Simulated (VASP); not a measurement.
# Bi2Te3 (Tellurobismuthite): the relaxed cell at several levels, part 3 of 3

Which functional gives the lattice of Bi2Te3 (Tellurobismuthite) as experiment finds it, and is a dearer one worth its cost? LASPH is on for some levels and off for others; the table marks which. The start is a cell from a database of measured crystal structures.

VASP 6.6.1, plane waves and PAW; the level of theory is named at each step.

So far. Step 3 (Relaxation with LDA): It ends at 32.81 Å³/atom, -3.3 % from the start, with -0.02 GPa left. The conventional cell has a = 4.359 and c = 29.916 Å. Step 4 (Relaxation with r2SCAN): It ends at 36.28 Å³/atom, +6.9 % from the start, with -0.03 GPa left. The conventional cell has a = 4.418 and c = 32.189 Å.

The database entry behind the starting cell differs from later determinations by our own check (a about 0.25 % long), so it need not match the best structure at ambient conditions.

## Step 5: Relaxation with PBE + D3(BJ)

This step: PBE with D3(BJ); plane waves and PAW (Bi_d, Te) (VASP 6.6.1).

A dispersion term adds the long-range attraction that semilocal functionals lack. D3 with Becke-Johnson damping keeps a finite attraction at short range.

Contents of INCAR:

```
SYSTEM = Bi2Te3
PREC = Accurate
ENCUT = 520
EDIFF = 1E-06
NELM = 100
ISMEAR = -1
SIGMA = 0.05
LREAL = .FALSE.
ALGO = Normal
GGA = PE
IVDW = 12
NBANDS = 30
LORBIT = 11
LWAVE = .FALSE.
LCHARG = .FALSE.
KPAR = 2
IBRION = 2
NSW = 60
ISIF = 3
EDIFFG = -0.01
```

Contents of POSCAR:

```
Bi2Te3
1.0
   -2.1975000000      3.8061816496      0.0000000000
    2.1975000000      3.8061816496      0.0000000000
   -2.1975000000     -1.2687272165    -10.1466666667
Bi Te
2 3
Direct
    0.4004600000      0.1990800000      0.7986200000
    0.5995400000      0.8009200000      0.2013800000
    0.0000000000      0.0000000000      0.0000000000
    0.7903000000      0.4194000000      0.6291000000
    0.2097000000      0.5806000000      0.3709000000
```

Contents of KPOINTS:

```
Automatic mesh
0
Gamma
6 6 6
0 0 0
```

The projector-augmented-wave data sets are Bi_d and Te (PBE family, release 64).

Command:

```
> mpirun -np 2 vasp_std
```

Output:

```text
[... set-up lines as in an earlier step ...]
 entering main loop
       N       E                     dE             d eps       ncg     rms          rms(c)
[... 13 cycles as in an earlier step ...]
   1 F= -.20569418E+02 E0= -.20569270E+02  d E =-.205694E+02
[...]
2 F= -.20572417E+02 E0= -.20572271E+02  d E =-.299964E-02
[...]
3 F= -.20572479E+02 E0= -.20572332E+02  d E =-.306114E-02
[...]
4 F= -.20573535E+02 E0= -.20573396E+02  d E =-.105641E-02
[...]
5 F= -.20573537E+02 E0= -.20573397E+02  d E =-.105799E-02
[...]
reached required accuracy - stopping structural energy minimisation
```

The job ended after 2.8 min (2 MPI ranks of Intel Xeon 6975P-C (Granite Rapids), shared host; peak memory 0.82 GiB; 5 min of CPU time).

OUTCAR, selected parts (step 5):

```text
 Edisp (eV)   -2.25420

 Edisp (eV)   -2.25432

  Total       0.00619     0.00619    -0.03678     0.00000     0.00000     0.00000
  in kB       0.05896     0.05896    -0.35043     0.00000     0.00000     0.00000
  external pressure =       -0.08 kB  Pullay stress =        0.00 kB

 POSITION                                       TOTAL-FORCE (eV/Angst)
 -----------------------------------------------------------------------------------
     -2.19154      1.26529     -8.08668         0.000000     -0.000000      0.007125
     -0.00000      5.06115     -2.02152        -0.000000      0.000000     -0.007125
      0.00000      0.00000      0.00000        -0.000000     -0.000000     -0.000000
     -2.19154      3.79586     -6.34940         0.000000     -0.000000      0.008100
     -0.00000      2.53058     -3.75880        -0.000000      0.000000     -0.008100
 -----------------------------------------------------------------------------------
    total drift:                                0.000000      0.000000     -0.000000

  FREE ENERGIE OF THE ION-ELECTRON SYSTEM (eV)
  ---------------------------------------------------
  free  energy   TOTEN  =       -20.5735368586 eV

  energy  without entropy=      -20.5732573619  energy(sigma->0) =      -20.57339711

[... 2 parts as in an earlier step ...]

[... 2 further parts left out ...]
[key lines of the parts left out:]
E-fermi :   6.4438
```

Step by step:

| step | energy less that of the first step (eV) | largest force (eV/Å) | pressure (GPa) | volume (Å³) |
| --- | --- | --- | --- | --- |
| 1 | 0.0000 | 0.1359 | -0.30 | 169.74 |
| 2 | -0.0030 | 0.0865 | 0.10 | 168.19 |
| 3 | -0.0031 | 0.0811 | 0.17 | 167.94 |
| 4 | -0.0041 | 0.0133 | 0.02 | 168.18 |
| 5 | -0.0041 | 0.0081 | -0.01 | 168.18 |

| conventional cell, symmetrised | before | after | change |
| --- | --- | --- | --- |
| a (Å) | 4.395 | 4.383 | -0.3 % |
| b (Å) | 4.395 | 4.383 | -0.3 % |
| c (Å) | 30.440 | 30.325 | -0.4 % |
| volume (Å³/atom) | 33.95 | 33.64 | -0.9 % |

The atoms that moved most (Å, as changes of fractional coordinates times the final cell):

| atom | dx | dy | dz | length |
| --- | --- | --- | --- | --- |
| Bi1 | 0.000 | 0.000 | -0.014 | 0.014 |
| Bi2 | 0.000 | 0.000 | 0.014 | 0.014 |
| Te4 | 0.000 | 0.000 | 0.010 | 0.010 |
| Te5 | 0.000 | 0.000 | -0.010 | 0.010 |

Final coordinates:

```
Bi Te
1.0
    -2.19154    3.79586    0.00000
     2.19154    3.79586    0.00000
    -2.19154   -1.26529  -10.10820
Bi Te
2 3
Direct
  0.40000 0.20001 0.80001
  0.60000 0.79999 0.19999
  0.00000 0.00000 0.00000
  0.79062 0.41876 0.62814
  0.20938 0.58124 0.37186
```

It ends at 33.64 Å³/atom, -0.9 % from the start, with -0.01 GPa left. The conventional cell has a = 4.383 and c = 30.325 Å. Against plain PBE, the dispersion term moves a by -1.4 % and c by -4.8 %.

## Step 6: The cells as a table

This step: relaxed cells at several levels; plane waves and PAW (VASP 6.6.1).

This step runs nothing: it gathers the runs above.

Lengths are those of the conventional cell; cost is the wall time of each run, as given at its step, times its ranks, without the set-up around it; LASPH differs between rows, which moves results and costs too. Results by level, by row:

| level | volume (Å³/atom) | change from the start (%) | a (Å) | c (Å) | cost (core minutes) | LASPH |
| --- | --- | --- | --- | --- | --- | --- |
| PBE | 36.39 | 7.2 | 4.447 | 31.86 | 17.2 | off |
| LDA | 32.81 | -3.3 | 4.359 | 29.92 | 13.1 | off |
| r2SCAN | 36.28 | 6.9 | 4.418 | 32.19 | 53.1 | on |
| PBE + D3(BJ) | 33.64 | -0.9 | 4.383 | 30.32 | 5.57 | off |

## Step 7: Summary of results

| Item | Value |
| --- | --- |
| volume, PBE | 36.39 Å³/atom |
| volume, LDA | 32.81 Å³/atom |
| volume, r2SCAN | 36.28 Å³/atom |
| volume, PBE + D3(BJ) | 33.64 Å³/atom |

What this shows: For Bi2Te3 (Tellurobismuthite) the levels give volumes between 32.81 Å³/atom (LDA) and 36.39 Å³/atom (PBE), a spread of 10.9 %, while the cost of the finished runs spans a factor of 9.5. Within 1 % of experiment on every length: PBE + D3(BJ). The nearest, PBE + D3(BJ), is among the cheap ones. Thermal and zero-point expansion, often some tenths of a per cent in length, bear on this order: with the measured lengths lowered by an assumed 0.4 % the nearest is still PBE + D3(BJ). The costs hold the number of ionic steps as well as the price of the functional. Adding D3(BJ) to PBE changes the volume by -7.6 % (a by -1.4 % and c by -4.8 %). Within 0.02 Å all end in space group R-3m; the runs can't lower the symmetry of the start. Spin-orbit coupling is left out. LASPH is on for some levels and off for others, so differences between them are not the functional's alone. Each is a single relaxation on the plane waves of the start cell, so larger changes of volume carry a basis-set error that was not tested here.

Calculation against experiment:

| quantity | measured | PBE | LDA | r2SCAN | PBE + D3(BJ) |
| --- | --- | --- | --- | --- | --- |
| lattice constant a (Å) | 4.3866 | 4.447 (+1.4 %) | 4.359 (-0.6 %) | 4.418 (+0.7 %) | 4.383 (-0.1 %) |
| lattice constant c (Å) | 30.4978 | 31.865 (+4.5 %) | 29.916 (-1.9 %) | 32.189 (+5.5 %) | 30.325 (-0.6 %) |

Measured values from pmc:6004008 (2018).

How well it matches: For the lattice constant a, of the levels listed nearest comes PBE + D3(BJ) (-0.1 %, good agreement) and farthest PBE (+1.4 %, fair agreement). For the lattice constant c, of the levels listed nearest comes PBE + D3(BJ) (-0.6 %, good agreement) and farthest r2SCAN (+5.5 %, a clear miss). The grades are ours: good and fair within 0.7 and 1.5 % for the lattice constant a and 0.8 and 2 % for the lattice constant c. For lattice constants the calculation has a static lattice, without zero-point motion or thermal expansion (measured at up to 300 K).

[Lines on the potential files, build, host, timing and source positions are cut from VASP's logs without a mark.]

[Logs are printed without paths, hosts, clocks, repeated set-up lines and the standing remarks that a program may print on its own settings, such as how far it seeks lower states.]

[Hosts, paths, dates, database ids (printed as entryN), source tags and the programs' standing remarks are cut or masked in the printed files.]

[A measured line is paired with the nearest computed mode of its activity, which favours agreement.]

[In band tables of VASP the shares of atoms and orbitals are scaled to a sum of 1 inside the atoms' spheres.]
